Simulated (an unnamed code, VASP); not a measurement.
# Cross-check of SnSb (Stistaite) between VASP and the unnamed code

One calculation is typed for both programs; each brings its own data sets. How far apart do they land? The cell is taken from a series of runs on this material, whose earlier steps may have relaxed, scaled, displaced or heated it; both programs get it as it stands.

Program: the unnamed code. Level of theory: plane waves, with VASP 6.6.1 beside it; PBEsol. Results are calculated unless marked as measured.

## (1) The starting structure

It takes space group Fm-3m (No. 225, cubic). The conventional cell has a = 6.086 Å, b = 6.086 Å, c = 6.086 Å, α = 90.00°, β = 90.00°, γ = 90.00°. Nearest to Sn lie 6 Sb at 3.04 Å. Nearest to Sb lie 6 Sn at 3.04 Å. Farther neighbours are not listed.

Coordinates:

```cif
data_structure
_symmetry_space_group_name_H-M 'P 1'
_symmetry_Int_Tables_number 1
_cell_length_a 4.3040
_cell_length_b 4.3040
_cell_length_c 4.3040
_cell_angle_alpha 59.993
_cell_angle_beta 59.993
_cell_angle_gamma 59.993
_cell_volume 56.37
loop_
_atom_site_label
_atom_site_type_symbol
_atom_site_fract_x
_atom_site_fract_y
_atom_site_fract_z
_atom_site_occupancy
Sn1 Sn 0.00000 0.00000 0.00000 1
Sb2 Sb 0.50000 0.50000 0.50000 1
```

## (2) VASP: zone-centre phonons, PBEsol

Second derivatives magnify differences that forces hide, and they need a tight electronic threshold.

Lines of VASP's logs that name or quote its potential files are left out.

File INCAR:

```
SYSTEM = SnSb
PREC = Accurate
ENCUT = 500
EDIFF = 1E-08
NELM = 120
ISMEAR = 1
SIGMA = 0.2
LREAL = .FALSE.
ALGO = Normal
GGA = PS
NBANDS = 15
LORBIT = 11
LWAVE = .FALSE.
LCHARG = .FALSE.
ISIF = 2
IBRION = 8
LASPH = .TRUE.
GGA_COMPAT = .FALSE.
KPAR = 2
```

File POSCAR:

```
SnSb
1.0
    2.1517597731      1.2423190842      3.5143517145
   -2.1517597731      1.2423190842      3.5143517145
    0.0000000000     -2.4846381684      3.5143517145
Sn Sb
1 1
Direct
    0.0000000000      0.0000000000      0.0000000000
    0.5000000000      0.5000000000      0.5000000000
```

File KPOINTS:

```
Automatic mesh
0
Gamma
4 4 4
0 0 0
```

PAW data sets: Sn_d and Sb (PBE family, release 64).

Run with:

```
$ mpirun -np 2 vasp_std
```

Numbers of over 12 decimals in the logs are rounded to 6 here.

The log of the run:

```text
[banner, memory and clock lines left out]
running    2 mpi-ranks, on    1 nodes
 distrk:  each k-point on    1 cores,    2 groups
 distr:  one band on    1 cores,    1 groups

 POSCAR found type information on POSCAR SnSb
 POSCAR found :  2 types and       2 ions
|                                                                             |
|               ----> ADVICE to this user running VASP <----                  |
|                                                                             |
|     You enforced a specific xc type in the INCAR file but a different       |
|     [... a line on the potential file left out ...]
|     I HOPE YOU KNOW WHAT YOU ARE DOING!                                     |
|                                                                             |

 LDA part: xc-table for (Slater+PW92), standard interpolation
 POSCAR, INCAR and KPOINTS ok, starting setup
 FFT: planning ... GRIDC
 FFT: planning ... GRID_SOFT
 FFT: planning ... GRID
 WAVECAR not read
 entering main loop
       N       E                     dE             d eps       ncg     rms          rms(c)
DAV:   1     0.114418312243E+03    0.11442E+03   -0.83833E+03   390   0.142E+03
DAV:   2     0.735008812489E+00   -0.11368E+03   -0.11174E+03   404   0.357E+02
DAV:   3    -0.865649167654E+01   -0.93915E+01   -0.93439E+01   509   0.893E+01
DAV:   4    -0.888941916522E+01   -0.23293E+00   -0.23286E+00   454   0.157E+01
DAV:   5    -0.889834047956E+01   -0.89213E-02   -0.89204E-02   580   0.288E+00    0.274E+00
DAV:   6    -0.886238686265E+01    0.35954E-01   -0.69158E-02   564   0.326E+00    0.159E+00
DAV:   7    -0.885803740675E+01    0.43495E-02   -0.24158E-02   525   0.170E+00    0.432E-01
DAV:   8    -0.885749331407E+01    0.54409E-03   -0.35506E-03   527   0.688E-01    0.697E-02
DAV:   9    -0.885749119204E+01    0.21220E-05   -0.32134E-04   511   0.211E-01    0.314E-02
DAV:  10    -0.885749207618E+01   -0.88413E-06   -0.42548E-05   489   0.877E-02    0.476E-03
DAV:  11    -0.885749251418E+01   -0.43801E-06   -0.37734E-06   481   0.216E-02    0.410E-03
DAV:  12    -0.885749222609E+01    0.28809E-06   -0.33741E-07   565   0.504E-03    0.648E-04
DAV:  13    -0.885749228911E+01   -0.63023E-07   -0.40771E-09   342   0.544E-04    0.177E-04
DAV:  14    -0.885749230086E+01   -0.11747E-07   -0.23653E-09   314   0.331E-04    0.143E-04
DAV:  15    -0.885749230861E+01   -0.77544E-08   -0.37963E-10   335   0.225E-04
   1 F= -.88574923E+01 E0= -.88570808E+01  d E =-.123455E-02
 Linear response reoptimize wavefunctions to high precision
DAV:   1    -0.885749230991E+01   -0.13001E-08   -0.10860E-10   342   0.935E-05
DAV:   2    -0.885749230997E+01   -0.54570E-10   -0.31642E-11   314   0.499E-05
 Linear response DOF=           4
 Linear response progress:
  Degree of freedom:   1/  4
       N       E                     dE             d eps       ncg     rms          rms(c)
RMM:   1    -0.214227932162E+00   -0.21423E+00    0.47609E-01   928   0.115E+01
RMM:   2    -0.219770653841E+00   -0.55427E-02   -0.13209E-02  1269   0.974E-01    0.516E-02
RMM:   3    -0.219887499899E+00   -0.11685E-03   -0.10365E-03  1336   0.271E-01    0.263E-02
RMM:   4    -0.219835747964E+00    0.51752E-04   -0.76285E-05  1371   0.789E-02    0.107E-02
RMM:   5    -0.219823688590E+00    0.12059E-04   -0.88511E-06  1348   0.265E-02    0.260E-03
RMM:   6    -0.219819242184E+00    0.44464E-05   -0.99825E-07  1393   0.844E-03    0.137E-03
RMM:   7    -0.219816882190E+00    0.23600E-05   -0.21946E-07  1409   0.327E-03    0.578E-04
RMM:   8    -0.219815206816E+00    0.16754E-05   -0.10659E-07  1439   0.132E-03    0.512E-05
RMM:   9    -0.219814847764E+00    0.35905E-06    0.13901E-07  1481   0.610E-04    0.314E-05
RMM:  10    -0.219814576730E+00    0.27103E-06    0.80151E-08  1480   0.309E-04    0.612E-06
RMM:  11    -0.219814431378E+00    0.14535E-06    0.66096E-08  1458   0.170E-04    0.298E-06
RMM:  12    -0.219814376765E+00    0.54613E-07    0.42354E-08  1483   0.980E-05    0.174E-06
RMM:  13    -0.219814289087E+00    0.87678E-07    0.51822E-08  1422   0.629E-05    0.200E-06
RMM:  14    -0.219814322162E+00   -0.33075E-07    0.42341E-08  1410   0.416E-05    0.823E-07
RMM:  15    -0.219814291097E+00    0.31065E-07    0.24915E-08  1272   0.314E-05    0.677E-07
RMM:  16    -0.219814294731E+00   -0.36334E-08    0.15331E-08  1028   0.257E-05    0.258E-07
 first order change of Fermi-energy   0.11116E-03
 force on displaced ion       1 direction 1 :  -0.617   0.000  -0.000
 Linear response progress:
  Degree of freedom:   2/  4
       N       E                     dE             d eps       ncg     rms          rms(c)
RMM:   1    -0.214334420102E+00   -0.21433E+00    0.47487E-01   513   0.115E+01
RMM:   2    -0.219777133403E+00   -0.54427E-02   -0.12995E-02   691   0.967E-01    0.519E-02
RMM:   3    -0.219894016270E+00   -0.11688E-03   -0.10288E-03   732   0.275E-01    0.263E-02
RMM:   4    -0.219844582162E+00    0.49434E-04   -0.72995E-05   732   0.803E-02    0.109E-02
RMM:   5    -0.219831417798E+00    0.13164E-04   -0.97104E-06   739   0.276E-02    0.264E-03
RMM:   6    -0.219825397898E+00    0.60199E-05   -0.12435E-06   754   0.894E-03    0.137E-03
RMM:   7    -0.219821500026E+00    0.38979E-05   -0.20257E-07   760   0.329E-03    0.534E-04
RMM:   8    -0.219818483578E+00    0.30164E-05   -0.44845E-08   757   0.116E-03    0.536E-05
RMM:   9    -0.219818128712E+00    0.35487E-06    0.76599E-08   806   0.501E-04    0.313E-05
RMM:  10    -0.219817994689E+00    0.13402E-06    0.44174E-08   786   0.239E-04    0.162E-05
RMM:  11    -0.219817993472E+00    0.12175E-08   -0.15214E-09   801   0.132E-04    0.405E-06
 first order change of Fermi-energy  -0.30502E-03
 force on displaced ion       1 direction 3 :   0.000  -0.000  -0.614
 Linear response progress:
  Degree of freedom:   3/  4
       N       E                     dE             d eps       ncg     rms          rms(c)
RMM:   1    -0.279495117245E-01   -0.27950E-01    0.94830E-03  1308   0.108E+00
RMM:   2    -0.258506059566E-01    0.20989E-02   -0.18723E-03  1317   0.225E-01    0.505E-02
RMM:   3    -0.259550290545E-01   -0.10442E-03   -0.78235E-05  1337   0.585E-02    0.293E-02
RMM:   4    -0.261377257543E-01   -0.18270E-03   -0.18871E-05  1336   0.304E-02    0.560E-03
RMM:   5    -0.261717432687E-01   -0.34018E-04   -0.94994E-07  1370   0.712E-03    0.946E-04
RMM:   6    -0.261683005847E-01    0.34427E-05   -0.25867E-08  1347   0.198E-03    0.530E-04
RMM:   7    -0.261672460134E-01    0.10546E-05    0.78481E-08  1360   0.472E-04    0.302E-05
RMM:   8    -0.261673108392E-01   -0.64826E-07   -0.26805E-08  1469   0.125E-04    0.181E-05
RMM:   9    -0.261672472816E-01    0.63558E-07   -0.18749E-08  1423   0.382E-05    0.259E-06
RMM:  10    -0.261672531440E-01   -0.58624E-08   -0.51131E-09  1454   0.154E-05    0.335E-06
 first order change of Fermi-energy  -0.13142E-03
 force on displaced ion       2 direction 1 :  -0.665  -0.000  -0.000
 Linear response progress:
  Degree of freedom:   4/  4
       N       E                     dE             d eps       ncg     rms          rms(c)
RMM:   1    -0.276753222600E-01   -0.27675E-01    0.12262E-02   711   0.108E+00
RMM:   2    -0.258531221770E-01    0.18222E-02   -0.17563E-03   712   0.214E-01    0.505E-02
RMM:   3    -0.259572330547E-01   -0.10411E-03   -0.80570E-05   728   0.598E-02    0.294E-02
RMM:   4    -0.261423967349E-01   -0.18516E-03   -0.19841E-05   717   0.310E-02    0.552E-03
RMM:   5    -0.261734159857E-01   -0.31019E-04   -0.10964E-06   744   0.736E-03    0.964E-04
RMM:   6    -0.261709292748E-01    0.24867E-05   -0.40002E-08   732   0.186E-03    0.548E-04
RMM:   7    -0.261699372016E-01    0.99207E-06   -0.32892E-09   737   0.460E-04    0.489E-05
RMM:   9    -0.261699302208E-01    0.70540E-07    0.39452E-08   783   0.337E-05    0.315E-06
RMM:  10    -0.261699364213E-01   -0.62005E-08    0.18108E-08   790   0.138E-05    0.274E-06
 first order change of Fermi-energy   0.69156E-03
 force on displaced ion       2 direction 3 :   0.000   0.000  -0.659
 Linear response finished
```

OUTCAR, selected parts (step 2):

```text
ion  position               nearest neighbor table
   1  0.000  0.000  0.000-   2 3.04   2 3.04   2 3.04   2 3.04   2 3.04   2 3.04
   2  0.500  0.500  0.500-   1 3.04   1 3.04   1 3.04   1 3.04   1 3.04   1 3.04

  LATTYP: Found a trigonal (rhomboedric) cell.
 ALAT       =     4.3039626859
 COS(alpha) =     0.5001029556

 Subroutine GETGRP returns: Found 12 space group operations
 (whereof 12 operations were pure point group operations)

The static configuration has the point symmetry D_3d.

 Found     13 irreducible k-points:

   k-points           NKPTS =     13   k-points in BZ     NKDIM =     13   number of bands    NBANDS=     15

   dimension x,y,z NGX =    32 NGY =   32 NGZ =   32
   dimension x,y,z NGXF=    64 NGYF=   64 NGZF=   64

   ENCUT  =  500.0 eV  36.75 Ry    6.06 a.u.   7.85  7.85  7.85*2*pi/ulx,y,z

   NELECT =      19.0000    total number of electrons

 k-points in reciprocal lattice and weights: Automatic mesh
   0.00000000  0.00000000  0.00000000       0.016
   0.25000000 -0.00000000  0.00000000       0.094
   0.50000000 -0.00000000  0.00000000       0.047
   0.25000000  0.25000000  0.00000000       0.094
   0.50000000  0.25000000  0.00000000       0.188
  -0.25000000  0.25000000  0.00000000       0.094
   0.50000000  0.50000000  0.00000000       0.047
   0.25000000  0.25000000  0.25000000       0.031
   0.50000000  0.25000000  0.25000000       0.094
  -0.25000000  0.25000000  0.25000000       0.094
   0.50000000  0.50000000  0.25000000       0.094
  -0.25000000  0.50000000  0.25000000       0.094
   0.50000000  0.50000000  0.50000000       0.016

 average (electrostatic) potential at core
       1 -99.4183       2 -84.8076

  Total       -0.1777319     -0.1777319     -0.1789142     -0.0000000     -0.0000000      0.0000000
  in kB       -5.0518757     -5.0518757     -5.0854791     -0.0000000     -0.0000000      0.0000000
  external PRESSURE =      -5.0630768 kB  Pullay stress =       0.0000000 kB

  energy-cutoff  :      500.00
  volume of cell :       56.37
      direct lattice vectors                 reciprocal lattice vectors
     2.151759773  1.242319084  3.514351715     0.232367947  0.134157697  0.094849167
    -2.151759773  1.242319084  3.514351715    -0.232367947  0.134157697  0.094849167
     0.000000000 -2.484638168  3.514351715     0.000000000 -0.268315393  0.094849167

 POSITION                                       TOTAL-FORCE (eV/Angst)
 -----------------------------------------------------------------------------------
      0.00000      0.00000      0.00000         0.000000      0.000000      0.000000
      0.00000      0.00000      5.27153        -0.000000      0.000000     -0.000000
 -----------------------------------------------------------------------------------
    total drift:                               -0.000000     -0.000000     -0.000000

 Eigenvectors and eigenvalues of the dynamical matrix
 ----------------------------------------------------

   1 f  =    1.614151 THz    10.142012 2PiTHz   53.842292 cm-1     6.675590 meV
             X         Y         Z           dx          dy          dz
      0.000000  0.000000  0.000000     0.698224   -0.000000    0.000000
      0.000000  0.000000  5.271528    -0.715880   -0.000000    0.000000

   2 f  =    1.614151 THz    10.142012 2PiTHz   53.842292 cm-1     6.675590 meV
             X         Y         Z           dx          dy          dz
      0.000000  0.000000  0.000000     0.000000    0.698224   -0.000000
      0.000000  0.000000  5.271528     0.000000   -0.715880    0.000000

   3 f  =    1.608787 THz    10.108304 2PiTHz   53.663344 cm-1     6.653404 meV
             X         Y         Z           dx          dy          dz
      0.000000  0.000000  0.000000     0.000000   -0.000000   -0.699201
      0.000000  0.000000  5.271528    -0.000000    0.000000    0.714925

   4 f/i=    0.028061 THz     0.176311 2PiTHz    0.936006 cm-1     0.116050 meV
             X         Y         Z           dx          dy          dz
      0.000000  0.000000  0.000000     0.000000    0.000000    0.714925
      0.000000  0.000000  5.271528     0.000000    0.000000    0.699201

   5 f/i=    0.030360 THz     0.190758 2PiTHz    1.012701 cm-1     0.125559 meV
             X         Y         Z           dx          dy          dz
      0.000000  0.000000  0.000000    -0.001662   -0.715878    0.000000
      0.000000  0.000000  5.271528    -0.001621   -0.698222    0.000000

   6 f/i=    0.030360 THz     0.190758 2PiTHz    1.012701 cm-1     0.125559 meV
             X         Y         Z           dx          dy          dz
      0.000000  0.000000  0.000000     0.715878   -0.001662    0.000000
      0.000000  0.000000  5.271528     0.698222   -0.001621    0.000000

 ELASTIC MODULI CONTR FROM IONIC RELAXATION (kBar)
 Direction    XX          YY          ZZ          XY          YZ          ZX
 --------------------------------------------------------------------------------
 XX           0.0000      0.0000      0.0000      0.0000      0.0000      0.0000
 YY           0.0000      0.0000      0.0000      0.0000      0.0000      0.0000
 ZZ           0.0000      0.0000      0.0000      0.0000      0.0000      0.0000
 XY           0.0000      0.0000      0.0000      0.0000      0.0000      0.0000
 YZ           0.0000      0.0000      0.0000      0.0000      0.0000      0.0000
 ZX           0.0000      0.0000      0.0000      0.0000      0.0000      0.0000
 --------------------------------------------------------------------------------
```

(Continued in part 2 of 2.)

[Lines on the potential files, build, host, timing and source positions are cut from VASP's logs without a mark.]

[Logs are printed without paths, hosts, clocks, repeated set-up lines and the standing remarks that a program may print on its own settings, such as how far it seeks lower states.]

[Hosts, paths, dates, database ids (printed as entryN), source tags and the programs' standing remarks are cut or masked in the printed files.]

[VASP runs that did not converge can be left out without a line of their own.]
